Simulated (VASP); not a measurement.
# Si16C15F (a cell with a defect) in VASP: a series of runs, part 2 of 2

VASP 6.6.1.

## (3) Single point, LDA

INCAR reads:

```
PREC = Accurate ; ENCUT = 520
EDIFF = 1E-6 ; ISMEAR = -1
SIGMA = 0.01 ; LREAL = Auto
LASPH = T ; NELM = 120
ALGO = Normal ; ISIF = 2
LWAVE = F ; LCHARG = F
GGA = CA ; NBANDS = 88
NELECT = 130.0 ; GGA_COMPAT = F
```

KPOINTS reads:

```
Automatic mesh
0
Gamma
  1 1 1
  0.25 0.25 0.25
```

POSCAR reads:

```
Si16C15F
1.0
   -4.3797049987      4.3797049987     -4.3797049987
    4.3797049987      4.3797049987      4.3797049987
    4.3797049987     -4.3797049987     -4.3797049987
Si C F
16 15 1
Direct
   -0.0082434503     -0.0040806030      0.7409498303
    0.0019499924      0.2481589505      0.4946908101
   -0.0074454243      0.4989558376      0.2457977892
   -0.0007808268      0.7551167204      0.0024459709
    0.2458250876     -0.0026648828      0.4909129711
    0.2324114838      0.2480740619      0.2238172431
    0.2439902512      0.5003483867     -0.0068523716
    0.2532916253      0.7551172181      0.7484055543
    0.5061696503     -0.0310691610      0.2553586247
    0.4746142814      0.2481701152     -0.0182878231
    0.4966309066      0.4989626167      0.7417125068
    0.4923174675      0.7411745696      0.4955341088
    0.7417027016     -0.0026866026     -0.0050390825
    0.7455045454      0.2481560012      0.7511551546
    0.7851985454      0.5271375467      0.5343713864
    0.7463463618      0.7411657367      0.2414719982
   -0.0137286969     -0.0054601330     -0.0127318146
   -0.0053517155      0.2481584434      0.7438325540
    0.0071952153      0.5034494925      0.5020157641
   -0.0035162402      0.7481531881      0.2456439686
    0.2381277892     -0.0054079990      0.7355080483
    0.2524509882      0.2481403459      0.4857654221
    0.2399078718      0.5016829331      0.2408495279
    0.2506851329      0.7584424955     -0.0001448300
    0.4975480930     -0.0071630914      0.5011093937
    0.4916998312      0.5017207776     -0.0109419616
    0.4964727599      0.7481443637      0.7456462411
    0.7519182474     -0.0071710266      0.2467119409
    0.7365805643      0.2481530842      0.0016499117
    0.7528336741      0.5034465269      0.7563494505
    0.7404302253      0.7378461960      0.4895954286
    0.5917732211      0.2480472965      0.3409649513
```

Potentials or basis: VASP PAW LDA potentials, release 64 (Si, C, F).

Started as:

```bash
cat potpaw_LDA.64/Si/POTCAR potpaw_LDA.64/C/POTCAR potpaw_LDA.64/F/POTCAR > POTCAR
mpirun -np 1 vasp_std > vasp.out
```

It took 52 s on 1 thread of Intel Xeon (Emerald Rapids), shared host; peak memory 0.33 GiB.

The run converged. Its results:

```yaml
Free_energy: -265.6107 eV
Largest_force: 0.182 eV/Å
```

Forces on the atoms (eV/Å):
```
Si  -0.021 -0.015  0.004
Si   0.003 -0.003  0.041
Si   0.001 -0.005 -0.016
Si  -0.015 -0.016  0.013
Si   0.001  0.004 -0.015
Si   0.126 -0.115  0.037
Si   0.020  0.019  0.006
Si  -0.014 -0.012  0.018
Si   0.068  0.073 -0.004
Si  -0.128  0.125  0.034
Si  -0.006  0.000 -0.016
Si   0.012  0.009  0.022
Si   0.009 -0.002 -0.017
Si  -0.004  0.007  0.041
Si  -0.064 -0.062 -0.011
Si   0.008  0.016  0.019
C    0.000  0.042 -0.015
C   -0.001 -0.004 -0.031
C    0.030 -0.034  0.029
C    0.003  0.001 -0.008
C    0.040 -0.003 -0.014
C    0.019 -0.014  0.004
C   -0.037  0.000 -0.014
C   -0.005 -0.012 -0.029
C   -0.035  0.029  0.024
C    0.003 -0.041 -0.013
C    0.004  0.000 -0.007
C    0.027 -0.036  0.023
C   -0.012  0.016  0.006
C   -0.035  0.028  0.029
C    0.003  0.003 -0.025
F    0.001  0.001 -0.112
```

Levels at points of the mesh, in eV from the Fermi level:
```tsv
k point	band 61	band 62	band 63	band 64	band 65	band 66	band 67	band 68	band 69	band 70
(0.25, 0.25, 0.25)	-1.34	-1.29	-1.28	-1.27	-0.27	2.09	2.10	2.32	2.84	2.95
```

Caveat: the k points lie up to 1.01 Å⁻¹ apart, too coarse for converged energies, forces and pressures; the cell carries a net charge on a neutralising background, which shifts energy and pressure; the cell is charged against a uniform background, so pressure and absolute levels hang on convention.

## (4) Single point, LDA

INCAR reads:

```
ALGO = Normal ; EDIFF = 1E-6
ENCUT = 520 ; GGA_COMPAT = False
ISIF = 2 ; ISMEAR = -1
LASPH = True ; LCHARG = False
LREAL = Auto ; LWAVE = False
NBANDS = 88 ; NELECT = 132.0
NELM = 120 ; PREC = Accurate
SIGMA = 0.01
```

KPOINTS is that of step 3.

POSCAR reads:

```
Si16C15F
1.0
   -4.3797049987      4.3797049987     -4.3797049987
    4.3797049987      4.3797049987      4.3797049987
    4.3797049987     -4.3797049987     -4.3797049987
Si C F
16 15 1
Direct
   -0.0020331230     -0.0115371250      0.7480773829
   -0.0026025965      0.2490014605      0.5014148128
   -0.0039095638      0.5022766630      0.2492020794
   -0.0004453109      0.7509914446     -0.0083830091
    0.2456364764     -0.0043421819      0.4930391057
    0.2195655043      0.2490270294      0.2454149316
    0.2584177428      0.5094339344      0.0085262772
    0.2414973587      0.7511888471      0.7498329430
    0.5004033494     -0.0919294406      0.2507084673
    0.4950835365      0.2490078481     -0.0290366055
    0.4989948180      0.5023753777      0.7464087746
    0.4975177207      0.7470591164      0.4895927484
    0.7428354437     -0.0042210721     -0.0040345625
    0.7510679023      0.2490044412      0.7478821083
    0.8413305847      0.5899730497      0.5916363586
    0.7392598401      0.7468504278      0.2476000877
   -0.0046003452      0.0021348560      0.0008914466
    0.0009613187      0.2489473418      0.7512715742
    0.0054148220      0.4959000248      0.4950895224
   -0.0024142208      0.7489418396      0.2478177141
    0.2507170206      0.0022378406      0.7454505167
    0.2504739182      0.2490308801      0.4964467194
    0.2422414659      0.4958891899      0.2477613361
    0.2430309558      0.7452994270     -0.0067578763
    0.4978784074      0.0022341116      0.5088222859
    0.4974660670      0.4957468689     -0.0078393116
    0.4976833041      0.7490409856      0.7478454596
    0.7585492069      0.0021565829      0.2481886141
    0.7461892937      0.2490232428      0.0007880841
    0.7446904846      0.4958219264      0.7555954380
    0.7466637237      0.7526878594      0.4968841388
    0.4547013696      0.2490722148      0.2014775429
```

Started as:

```bash
cat potpaw_LDA.64/Si/POTCAR potpaw_LDA.64/C/POTCAR potpaw_LDA.64/F/POTCAR > POTCAR
mpirun -np 1 vasp_std > vasp.out
```

Run time: 64 s. Hardware: 1 thread of Intel Xeon 8481C, shared host; peak memory 0.33 GiB.

Results (log left out):

```
Free energy   : -244.7111 eV
Largest force : 0.194 eV/Å
```

Forces in eV/Å, atoms in the order of the input:
```
Si   0.047  0.043  0.043
Si  -0.019  0.024  0.006
Si   0.000 -0.012 -0.011
Si   0.026 -0.044 -0.025
Si   0.010  0.003 -0.004
Si  -0.042  0.038 -0.037
Si  -0.044 -0.046  0.043
Si  -0.049  0.024 -0.023
Si   0.080  0.085  0.088
Si   0.044 -0.045 -0.037
Si  -0.012 -0.006 -0.007
Si   0.041 -0.026 -0.034
Si   0.000  0.003 -0.007
Si   0.022 -0.015  0.005
Si  -0.084 -0.079  0.088
Si  -0.023  0.043 -0.029
C   -0.047  0.001 -0.006
C    0.004  0.000  0.031
C    0.127  0.046 -0.031
C    0.003  0.005 -0.040
C   -0.001 -0.052 -0.009
C    0.027 -0.029  0.028
C   -0.002  0.051 -0.002
C   -0.034 -0.036 -0.052
C   -0.135 -0.043 -0.032
C    0.056  0.002 -0.007
C    0.008  0.001 -0.038
C   -0.044 -0.132 -0.031
C   -0.026  0.027  0.038
C    0.041  0.126 -0.039
C    0.035  0.036 -0.062
F   -0.008  0.007  0.194
```

Levels at points of the mesh, in eV from the Fermi level:
```tsv
k point	band 62	band 63	band 64	band 65	band 66	band 67	band 68	band 69	band 70	band 71
(0.25, 0.25, 0.25)	-2.64	-2.52	-2.50	-0.58	-0.27	0.47	0.95	1.57	1.63	1.63
```

Caveat: the k points lie up to 1.01 Å⁻¹ apart, too coarse for converged energies, forces and pressures; the cell carries a net charge on a neutralising background, which shifts energy and pressure; the cell is charged against a uniform background, so pressure and absolute levels hang on convention.

## (5) Single point, PBE

INCAR reads:

```
  PREC = Accurate
  ENCUT = 520
  EDIFF = 1E-6
  ISMEAR = -1
  SIGMA = 0.01
  LREAL = Auto
  LASPH = T
  NELM = 120
  ALGO = Normal
  ISIF = 2
  LWAVE = F
  LCHARG = F
  GGA = PE
  NBANDS = 88
  NELECT = 130.0
  GGA_COMPAT = F
```

KPOINTS reads:

```
Automatic mesh
0
Gamma
  1 1 1
```

POSCAR reads:

```
Si16C15F
1.0
   -4.3797049987      4.3797049987     -4.3797049987
    4.3797049987      4.3797049987      4.3797049987
    4.3797049987     -4.3797049987     -4.3797049987
Si C F
16 15 1
Direct
   -0.0082434503     -0.0040806030      0.7409498303
    0.0019499924      0.2481589505      0.4946908101
   -0.0074454243      0.4989558376      0.2457977892
   -0.0007808268      0.7551167204      0.0024459709
    0.2458250876     -0.0026648828      0.4909129711
    0.2324114838      0.2480740619      0.2238172431
    0.2439902512      0.5003483867     -0.0068523716
    0.2532916253      0.7551172181      0.7484055543
    0.5061696503     -0.0310691610      0.2553586247
    0.4746142814      0.2481701152     -0.0182878231
    0.4966309066      0.4989626167      0.7417125068
    0.4923174675      0.7411745696      0.4955341088
    0.7417027016     -0.0026866026     -0.0050390825
    0.7455045454      0.2481560012      0.7511551546
    0.7851985454      0.5271375467      0.5343713864
    0.7463463618      0.7411657367      0.2414719982
   -0.0137286969     -0.0054601330     -0.0127318146
   -0.0053517155      0.2481584434      0.7438325540
    0.0071952153      0.5034494925      0.5020157641
   -0.0035162402      0.7481531881      0.2456439686
    0.2381277892     -0.0054079990      0.7355080483
    0.2524509882      0.2481403459      0.4857654221
    0.2399078718      0.5016829331      0.2408495279
    0.2506851329      0.7584424955     -0.0001448300
    0.4975480930     -0.0071630914      0.5011093937
    0.4916998312      0.5017207776     -0.0109419616
    0.4964727599      0.7481443637      0.7456462411
    0.7519182474     -0.0071710266      0.2467119409
    0.7365805643      0.2481530842      0.0016499117
    0.7528336741      0.5034465269      0.7563494505
    0.7404302253      0.7378461960      0.4895954286
    0.5917732211      0.2480472965      0.3409649513
```

Potentials or basis: VASP PAW PBE potentials, release 64 (Si, C, F).

Started as:

```bash
cat potpaw_PBE.64/Si/POTCAR potpaw_PBE.64/C/POTCAR potpaw_PBE.64/F/POTCAR > POTCAR
mpirun -np 1 vasp_gam > vasp.out
```

Run time: 51 s. Hardware: 1 thread of Intel Xeon 8481C, shared host; peak memory 0.39 GiB.

Results (log left out):

| Item | Value |
| --- | --- |
| Free energy | -239.9075 eV |
| Largest force | 1.585 eV/Å |

Forces in eV/Å, atoms in the order of the input:
```
Si  -0.213 -0.207  0.064
Si  -0.057  0.056  0.172
Si   0.009 -0.193 -0.169
Si  -0.181  0.045  0.133
Si  -0.007  0.192 -0.168
Si   1.085 -1.073  0.400
Si   0.211  0.211  0.066
Si   0.046 -0.178  0.138
Si  -0.561 -0.556 -0.404
Si  -1.086  1.084  0.397
Si  -0.194  0.007 -0.168
Si  -0.048  0.175  0.142
Si   0.197 -0.009 -0.169
Si   0.056 -0.052  0.172
Si   0.565  0.567 -0.410
Si   0.174 -0.045  0.139
C   -0.188  0.480 -0.047
C    0.000 -0.004 -0.186
C   -0.085 -0.024  0.227
C    0.003  0.001 -0.247
C    0.478 -0.191 -0.045
C   -0.208  0.214 -0.199
C   -0.475  0.187 -0.046
C    0.135  0.129 -0.203
C    0.080  0.019  0.221
C    0.190 -0.478 -0.044
C    0.004  0.000 -0.245
C    0.017  0.080  0.220
C    0.216 -0.211 -0.196
C   -0.026 -0.088  0.227
C   -0.138 -0.138 -0.200
F    0.002  0.002  0.430
```

Levels at points of the mesh, in eV from the Fermi level:
```
           k point  band 61  band 62  band 63  band 64  band 65  band 66  band 67  band 68  band 69  band 70
(0.00, 0.00, 0.00)    -1.22    -0.63    -0.50    -0.42    -0.24     1.20     1.47     1.89     2.83     3.84
```

Caveat: the k points lie up to 1.01 Å⁻¹ apart, too coarse for converged energies, forces and pressures; the cell carries a net charge on a neutralising background, which shifts energy and pressure; the cell is charged against a uniform background, so pressure and absolute levels hang on convention.
